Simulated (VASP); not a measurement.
# YVO4 (I4_1/amd) in VASP: further runs

The runs below take YVO4 through single point, with r2SCAN.

All numbers are computed with VASP 6.6.1; they aren't measurements. Logs are shortened: lines on timing, memory, paths and dates and some standing lists are left out, and cuts for length are marked.

## Step 1: The cell of the first run

The structure is tetragonal, space group I4_1/amd (No. 141). Conventional cell: a = 7.129 Å, b = 7.129 Å, c = 6.285 Å, α = 90.00°, β = 90.00°, γ = 90.00°. Within 3.0 Å of Y (site symmetry -4m2) lie 8 O at 2.30 to 2.44 Å. Within 2.3 Å of V (site symmetry -4m2) lie 4 O at 1.71 Å. Within 2.5 Å of O (site symmetry m) lie 1 V at 1.71 Å and 2 Y at 2.30 to 2.44 Å.

## Step 2: Single point, r2SCAN

The input, POSCAR:

```
YVO4
1.0
   -3.5642552235      3.5642552235      3.1424162583
    3.5642552235     -3.5642552235      3.1424162583
    3.5642552235      3.5642552235     -3.1424162583
Y V O
2 2 8
Direct
    0.0000000000      0.0000000000      0.0000000000
    0.7500000000      0.2500000000      0.5000000000
    0.5000000000      0.5000000000      0.0000000000
    0.2500000000      0.7500000000      0.5000000000
    0.5104668374      0.3264094267      0.1840574107
    0.0764094267      0.3923520160      0.3159425893
    0.1423520160      0.3264094267      0.8159425893
    0.0764094267      0.7604668374      0.6840574107
    0.2395331626      0.9235905733      0.3159425893
    0.6735905733      0.4895331626      0.8159425893
    0.6076479840      0.9235905733      0.6840574107
    0.6735905733      0.8576479840      0.1840574107
```

The input, INCAR.step1:

```
PREC     = Accurate       # precision mode
ENCUT    = 520            # plane-wave cutoff, eV
ISMEAR   = 0              # smearing method
SIGMA    = 0.02           # smearing width, eV
LREAL    = False          # projectors in reciprocal space
LASPH    = True           # aspherical terms in the spheres
NELM     = 60             # most SCF steps
NBANDS   = 60             # bands
GGA      = PE             # functional
ALGO     = Normal         # electronic algorithm
EDIFF    = 1E-4           # SCF threshold, eV
LWAVE    = True           # write WAVECAR
LCHARG   = False          # write CHGCAR
```

The input, INCAR.step2:

```
PREC     = Accurate       # precision mode
ENCUT    = 520            # plane-wave cutoff, eV
EDIFF    = 1E-6           # SCF threshold, eV
ISMEAR   = 0              # smearing method
SIGMA    = 0.02           # smearing width, eV
LREAL    = False          # projectors in reciprocal space
LASPH    = True           # aspherical terms in the spheres
NELM     = 60             # most SCF steps
ALGO     = Normal         # electronic algorithm
ISIF     = 2              # what is computed and relaxed
LWAVE    = False          # write WAVECAR
LCHARG   = False          # write CHGCAR
METAGGA  = R2SCAN         # meta-GGA
LMIXTAU  = True         
NBANDS   = 60             # bands
ISTART   = 1
```

The input, KPOINTS:

```
regular mesh
0
Gamma
  6 6 6
```

Potentials or basis: VASP PAW PBE potentials, release 64 (Y_sv, V_sv, O).

Run with:

```console
$ cat potpaw_PBE.64/Y_sv/POTCAR potpaw_PBE.64/V_sv/POTCAR potpaw_PBE.64/O/POTCAR > POTCAR
$ cp INCAR.step1 INCAR
$ mpirun -np 1 vasp_std > vasp.out
$ cp INCAR.step2 INCAR
$ mpirun -np 1 vasp_std > vasp.out
```

OUTCAR:

```text
PREC = Accurate
   ENCUT = 520
   EDIFF = 1E-6
   ISMEAR = 0
   LREAL = False
   LASPH = True
   NELM = 60
   ISIF = 2
   METAGGA = R2SCAN
   ISTART = 1

 ion  position               nearest neighbor table
   1  0.000  0.000  0.000-   6 2.30  11 2.30   9 2.30   8 2.30   7 2.44  12 2.44   5 2.44  10 2.44
                             3 3.14   3 3.14   2 3.90   2 3.90   2 3.90   2 3.90
   2  0.750  0.250  0.500-   7 2.30  12 2.30  10 2.30   5 2.30  11 2.44   6 2.44   8 2.44   9 2.44
                             4 3.14   4 3.14   1 3.90   1 3.90   1 3.90   1 3.90
   3  0.500  0.500  0.000-   5 1.71  10 1.71   7 1.71  12 1.71   1 3.14   1 3.14
   4  0.250  0.750  0.500-   8 1.71   9 1.71   6 1.71  11 1.71   2 3.14   2 3.14
   5  0.510  0.326  0.184-   3 1.71   2 2.30   1 2.44
   6  0.076  0.392  0.316-   4 1.71   1 2.30   2 2.44
   7  0.142  0.326  0.816-   3 1.71   2 2.30   1 2.44
   8  0.076  0.760  0.684-   4 1.71   1 2.30   2 2.44
   9  0.240  0.924  0.316-   4 1.71   1 2.30   2 2.44
  10  0.674  0.490  0.816-   3 1.71   2 2.30   1 2.44
  11  0.608  0.924  0.684-   4 1.71   1 2.30   2 2.44
  12  0.674  0.858  0.184-   3 1.71   2 2.30   1 2.44

  LATTYP: Found a body centered tetragonal cell.
 ALAT       =     7.1285104470
 C/A-ratio  =     0.8816473741

  Lattice vectors:

 A1 = (  -3.5642552235,   3.5642552235,   3.1424162583)
 A2 = (   3.5642552235,  -3.5642552235,   3.1424162583)
 A3 = (   3.5642552235,   3.5642552235,  -3.1424162583)

Analysis of symmetry for initial positions (statically):
=====================================================================
 Subroutine PRICEL returns:
 Original cell was already a primitive cell.

 Routine SETGRP: Setting up the symmetry group for a
 body centered tetragonal supercell.

 Subroutine GETGRP returns: Found 16 space group operations
 (whereof  8 operations were pure point group operations)
 out of a pool of 16 trial point group operations.

The static configuration has the point symmetry D_2d.
 The point group associated with its full space group is D_4h.

Analysis of symmetry for dynamics (positions and initial velocities):
=====================================================================
 Subroutine PRICEL returns:
 Original cell was already a primitive cell.

 Routine SETGRP: Setting up the symmetry group for a
 body centered tetragonal supercell.

 Subroutine GETGRP returns: Found 16 space group operations
 (whereof  8 operations were pure point group operations)
 out of a pool of 16 trial point group operations.

The dynamic configuration has the point symmetry D_2d.
 The point group associated with its full space group is D_4h.

 Subroutine INISYM returns: Found 16 space group operations
 (whereof  8 operations are pure point group operations),
 and found     1 'primitive' translations

----------------------------------------------------------------------------------------

                                     Primitive cell

  volume of cell :     159.6840

  direct lattice vectors                    reciprocal lattice vectors
    -3.564255224  3.564255224  3.142416258     0.000000000  0.140281761  0.159113230
     3.564255224 -3.564255224  3.142416258     0.140281761  0.000000000  0.159113230
     3.564255224  3.564255224 -3.142416258     0.140281761  0.140281761  0.000000000

  length of vectors
     5.939916711  5.939916711  5.939916711     0.212122588  0.212122588  0.198388369

  position of ions in fractional coordinates (direct lattice)
     0.000000000  0.000000000  0.000000000
     0.750000000  0.250000000  0.500000000
     0.500000000  0.500000000  0.000000000
     0.250000000  0.750000000  0.500000000
     0.510466837  0.326409427  0.184057411
     0.076409427  0.392352016  0.315942589
     0.142352016  0.326409427  0.815942589
     0.076409427  0.760466837  0.684057411
     0.239533163  0.923590573  0.315942589
     0.673590573  0.489533163  0.815942589
     0.607647984  0.923590573  0.684057411
     0.673590573  0.857647984  0.184057411

  ion indices of the primitive-cell ions
   primitive index   ion index
                 1           1
                 2           2
                 3           3
                 4           4
                 5           5
                 6           6
                 7           7
                 8           8
                 9           9
                10          10
                11          11
                12          12

----------------------------------------------------------------------------------------

 KPOINTS: regular mesh

Automatic generation of k-mesh.
 Grid dimensions read from file:
 generate k-points for:    6    6    6

 Generating k-lattice:

  Cartesian coordinates                     Fractional coordinates (reciprocal lattice)
     0.000000000  0.023380294  0.026518872     0.166666667  0.000000000 -0.000000000
     0.023380294  0.000000000  0.026518872     0.000000000  0.166666667 -0.000000000
     0.023380294  0.023380294  0.000000000     0.000000000  0.000000000  0.166666667

  Length of vectors
     0.035353765  0.035353765  0.033064728

  Shift w.r.t. Gamma in fractional coordinates (k-lattice)
     0.000000000  0.000000000  0.000000000

 Subroutine IBZKPT returns following result:
 ===========================================

 Found     30 irreducible k-points:

 Following reciprocal coordinates:
            Coordinates               Weight
  0.000000  0.000000  0.000000      1.000000
  0.166667  0.000000  0.000000      8.000000
  0.333333 -0.000000  0.000000      8.000000
  0.500000  0.000000 -0.000000      4.000000
  0.166667  0.166667  0.000000      8.000000
  0.333333  0.166667  0.000000     16.000000
[... 16 lines left out ...]
 -0.333333 -0.333333  0.166667      8.000000
 -0.166667 -0.333333  0.166667      8.000000
 [... further k-points ...]
   k-points           NKPTS =     30   k-points in BZ     NKDIM =     30   number of bands    NBANDS=     60
   number of dos      NEDOS =    301   number of ions     NIONS =     12
   total plane-waves  NPLWV = 110592
   dimension x,y,z NGX =    48 NGY =   48 NGZ =   48
   dimension x,y,z NGXF=    96 NGYF=   96 NGZF=   96
   ions per type =               2   2   8
   NGX,Y,Z   is equivalent  to a cutoff of  13.43, 13.43, 13.43 a.u.
   NGXF,Y,Z  is equivalent  to a cutoff of  26.87, 26.87, 26.87 a.u.
 SYSTEM =  unknown system
   PREC   = accura    normal or accurate (medium, high low for compatibility)
   ISTART =      1    job   : 0-new  1-cont  2-samecut
   ICHARG =      0    charge: 1-file 2-atom 10-const
   ISPIN  =      1    spin polarized calculation?
   LNONCOLLINEAR =      F non collinear calculations
   LSORBIT =      F    spin-orbit coupling
   LASPH  =      T    aspherical Exc in radial PAW
   ENCUT  =  520.0 eV  38.22 Ry    6.18 a.u.  11.04 11.04 11.04*2*pi/ulx,y,z
   NELM   =     60;   NELMIN=  2; NELMDL=  0     # of ELM steps
   EDIFF  = 0.1E-05   stopping-criterion for ELM
   LREAL  =      F    real-space projection
   EDIFFG = 0.1E-04   stopping-criterion for IOM
   NSW    =      0    number of steps for IOM
   IBRION =     -1    ionic relax: 0-MD 1-quasi-New 2-CG
   NFREE  =      0    steps in history (QN), initial steepest desc. (CG)
   ISIF   =      2    stress and relaxation
   ISYM   =      2    0-nonsym 1-usesym 2-fastsym
   POTIM  = 0.5000    time-step for ionic-motion
   TEBEG  =    0.0;   TEEND  =   0.0 temperature during run
   PSTRESS=    0.0 pullay stress
   NELECT =      96.0000    total number of electrons
   NUPDOWN=      -1.0000    fix difference up-down
   EMIN   =  10.00;   EMAX   =-10.00  energy-range for DOS
   EFERMI =   0.00;   METHOD = LEGACY
   ISMEAR =     0;   SIGMA  =   0.02  broadening in eV -4-tet -1-fermi 0-gaus
   EFERMI_NEDOS =   21; number of points for ismear=-14 and -15
   IALGO  =     38    algorithm
   IMIX   =      4    mixing-type and parameters
     AMIX     =   0.40;   BMIX     =  1.00
     AMIX_MAG =   1.60;   BMIX_MAG =  1.00
  volume/ion in A,a.u.               =      13.31        89.80
  Fermi-wavevector in a.u.,A,eV,Ry     =   1.381693  2.611021 25.974540  1.909075
  Thomas-Fermi vector in A             =   2.506453
   LORBIT       =      0    0 simple, 1 ext, 2 COOP (PROOUT), +10 PAW based schemes
   METAGGA = R2SCAN    functional components
   LHFCALC =     F    Hartree Fock is set to
   AEXX    =    0.0000 exact exchange contribution
   IVDW    =     0    specifies the selected vdW correction
   LEPSILON=     F    determine dielectric tensor
   LRPA    =     F    only Hartree local field effects (RPA)
 non-spin polarized calculation
 Gauss-broadening in eV      SIGMA  =   0.02
  energy-cutoff  :      520.00
  volume of cell :      159.68
 maximum number of plane-waves:      4336
 NGX is ok and might be reduce to    48
   NGX = 23   NGY = 23   NGZ = 23

 number of electron      96.0000019 magnetization

 Free energy of the ion-electron system (eV)
  ---------------------------------------------------
  ext. energy  EPLUGINS =         0.00000000
  ---------------------------------------------------
  free energy    TOTEN  =      -156.27777749 eV

  energy without entropy =     -156.27777749  energy(sigma->0) =     -156.27777749

 E-fermi :   1.0953     XC(G=0): -10.8433

 val. band max:        0.9873897799   @ k =   0.0000   0.0000   0.0000
 cond. band min:       4.3268186364   @ k =   0.0000   0.0000   0.0000
 fundamental gap:      3.3394288564
 Fermi energy:         1.0953256134

 k-point     1 :       0.0000    0.0000    0.0000
  band No.  band energies     occupation
      1     -65.0576      2.00000
      2     -65.0571      2.00000
      3     -39.9234      2.00000
      4     -39.8983      2.00000
      5     -38.0263      2.00000
      6     -38.0260      2.00000
[... 1501 lines left out ...]
     59       8.8620      0.00000
     60       8.8747      0.00000

 [... further k-points ...]

------------------------ aborting loop because EDIFF is reached ----------------------------------------

  FORCE on cell =-STRESS in cart. coord.  units (eV):
  Direction    XX          YY          ZZ          XY          YZ          ZX
  --------------------------------------------------------------------------------------
  -------------------------------------------------------------------------------------
  Total        0.7651023      0.7651023      1.2540397      0.0000000      0.0000000      0.0000000
  in kB        7.6765979      7.6765979     12.5823160      0.0000000      0.0000000      0.0000000
  external PRESSURE =       9.3118373 kB  Pullay stress =       0.0000000 kB

 VOLUME and BASIS-vectors are now :
 -----------------------------------------------------------------------------
  energy-cutoff  :      520.00
  volume of cell :      159.68
      direct lattice vectors                 reciprocal lattice vectors
    -3.564255224  3.564255224  3.142416258     0.000000000  0.140281761  0.159113230
     3.564255224 -3.564255224  3.142416258     0.140281761  0.000000000  0.159113230
     3.564255224  3.564255224 -3.142416258     0.140281761  0.140281761  0.000000000

 POSITION                                       TOTAL-FORCE (eV/Angst)
 -----------------------------------------------------------------------------------
      0.00000      0.00000      0.00000        -0.000000      0.000000      0.000000
      0.00000      3.56426      1.57121        -0.000000      0.000000      0.000000
      0.00000      0.00000      3.14242        -0.000000      0.000000      0.000000
      3.56426      0.00000      1.57121        -0.000000      0.000000      0.000000
      0.00000      1.31206      2.05143        -0.000000      0.170951     -0.125173
      2.25220      0.00000      0.48022        -0.170951      0.000000     -0.125173
      3.56426      2.25220     -1.09099        -0.000000     -0.170951     -0.125173
      4.87631      0.00000      0.48022         0.170951      0.000000     -0.125173
      3.56426     -1.31206      2.66220        -0.000000     -0.170951      0.125173
      2.25220      3.56426      1.09099        -0.170951      0.000000      0.125173
      3.56426      1.31206      2.66220        -0.000000      0.170951      0.125173
      1.31206     -0.00000      4.23340         0.170951      0.000000      0.125173
 -----------------------------------------------------------------------------------
    total drift:                                0.000000     -0.000000      0.000000

  FREE ENERGIE OF THE ION-ELECTRON SYSTEM (eV)
  ---------------------------------------------------
  free  energy   TOTEN  =      -156.2777774929 eV

  energy  without entropy=     -156.2777774929  energy(sigma->0) =     -156.27777749
```

Wall time 20 min (1 thread of Intel Xeon Platinum 8488C (Sapphire Rapids), shared host); peak memory 0.52 GiB.

Results:

| Quantity | Value |
| --- | --- |
| Free energy | -156.2778 eV |
| Pressure | 0.9 GPa |
| Largest force | 0.212 eV/Å |
| Band gap on the k mesh | 3.34 eV |

Forces on the atoms (eV/Å):
```
Y    0.000  0.000  0.000
Y    0.000  0.000  0.000
V    0.000  0.000  0.000
V    0.000  0.000  0.000
O    0.000  0.171 -0.125
O   -0.171  0.000 -0.125
O    0.000 -0.171 -0.125
O    0.171  0.000 -0.125
O    0.000 -0.171  0.125
O   -0.171  0.000  0.125
O    0.000  0.171  0.125
O    0.171  0.000  0.125
```

Caveat: the PAW data sets were made with another functional, which shifts forces and pressure a little. r2SCAN opens gaps a little over a GGA but as a rule still falls short of measured ones.

## Step 3: Single point, r2SCAN (14.64 Å³/atom)

This run uses another cell than the first one, of 14.64 Å³/atom.

The input, POSCAR:

```
YVO4
1.0
   -3.7122269433      3.7122269433      3.1865809147
    3.7122269433     -3.7122269433      3.1865809147
    3.7122269433      3.7122269433     -3.1865809147
Y V O
2 2 8
Direct
    0.0000000000      0.0000000000      0.0000000000
    0.7500000000      0.2500000000      0.5000000000
    0.5000000000      0.5000000000      0.0000000000
    0.2500000000      0.7500000000      0.5000000000
    0.5044759475      0.3261812295      0.1782947180
    0.0761812295      0.3978865115      0.3217052820
    0.1478865115      0.3261812295      0.8217052820
    0.0761812295      0.7544759475      0.6782947180
    0.2455240525      0.9238187705      0.3217052820
    0.6738187705      0.4955240525      0.8217052820
    0.6021134885      0.9238187705      0.6782947180
    0.6738187705      0.8521134885      0.1782947180
```

The input, INCAR.step1:

```
SYSTEM = YVO4
PREC = Accurate
ENCUT = 520
ISMEAR = 0
SIGMA = 0.02
LREAL = .False.
LASPH = .True.
NELM = 80
NBANDS = 60
GGA = PE
ALGO = Normal
EDIFF = 1E-4
LWAVE = .True.
LCHARG = .False.
```

The input, INCAR.step2:

```
SYSTEM = YVO4
PREC = Accurate
ENCUT = 520
EDIFF = 1E-6
ISMEAR = 0
SIGMA = 0.02
LREAL = .False.
LASPH = .True.
NELM = 80
ALGO = Normal
ISIF = 2
LWAVE = .False.
LCHARG = .False.
METAGGA = R2SCAN
LMIXTAU = .True.
NBANDS = 60
ISTART = 1
```

The input, KPOINTS:

```
Automatic mesh
0
Gamma
  6 6 6
  0 0 0
```

Potentials or basis: VASP PAW PBE potentials, release 64 (Y_sv, V_sv, O).

Run with:

```console
$ cat potpaw_PBE.64/Y_sv/POTCAR potpaw_PBE.64/V_sv/POTCAR potpaw_PBE.64/O/POTCAR > POTCAR
$ cp INCAR.step1 INCAR
$ mpirun -np 1 vasp_std > vasp.out
$ cp INCAR.step2 INCAR
$ mpirun -np 1 vasp_std > vasp.out
```

It took 31 min on 1 thread of Intel Xeon 8259CL, shared host; peak memory 0.54 GiB.

It converged, with:

```
Free energy            : -155.7669 eV
Pressure               : -9.1 GPa
Largest force          : 0.192 eV/Å
Band gap on the k mesh : 3.29 eV
```

Forces in eV/Å, atoms in the order of the input:
```
Y    0.000  0.000  0.000
Y    0.000  0.000  0.000
V    0.000  0.000  0.000
V    0.000  0.000  0.000
O    0.000  0.154 -0.115
O   -0.154  0.000 -0.115
O    0.000 -0.154 -0.115
O    0.154  0.000 -0.115
O    0.000 -0.154  0.115
O   -0.154  0.000  0.115
O    0.000  0.154  0.115
O    0.154  0.000  0.115
```

Stress tensor (GPa, compression positive):
```
-9.22  0.00  0.00
 0.00 -9.22  0.00
 0.00  0.00 -8.77
```

Levels at points of the mesh, in eV from the valence-band top:
```
           k point  band 44  band 45  band 46  band 47  band 48  band 49  band 50  band 51  band 52  band 53
(0.00, 0.00, 0.00)    -0.49    -0.37    -0.33    -0.33     0.00     3.29     3.88     4.13     4.21     4.49
(0.50, 0.00, 0.00)    -0.99    -0.82    -0.66    -0.21    -0.10     3.96     4.04     4.06     4.08     4.78
(0.50, 0.50, 0.00)    -0.77    -0.70    -0.70    -0.32    -0.32     3.92     3.92     4.03     4.03     4.90
(0.50, 0.50, 0.50)    -0.80    -0.65    -0.65    -0.59    -0.59     3.94     3.94     4.16     4.16     4.97
```

Caveat: the cell stands under tension; the PAW data sets were made with another functional, which shifts forces and pressure a little. A k mesh can miss the band edges.
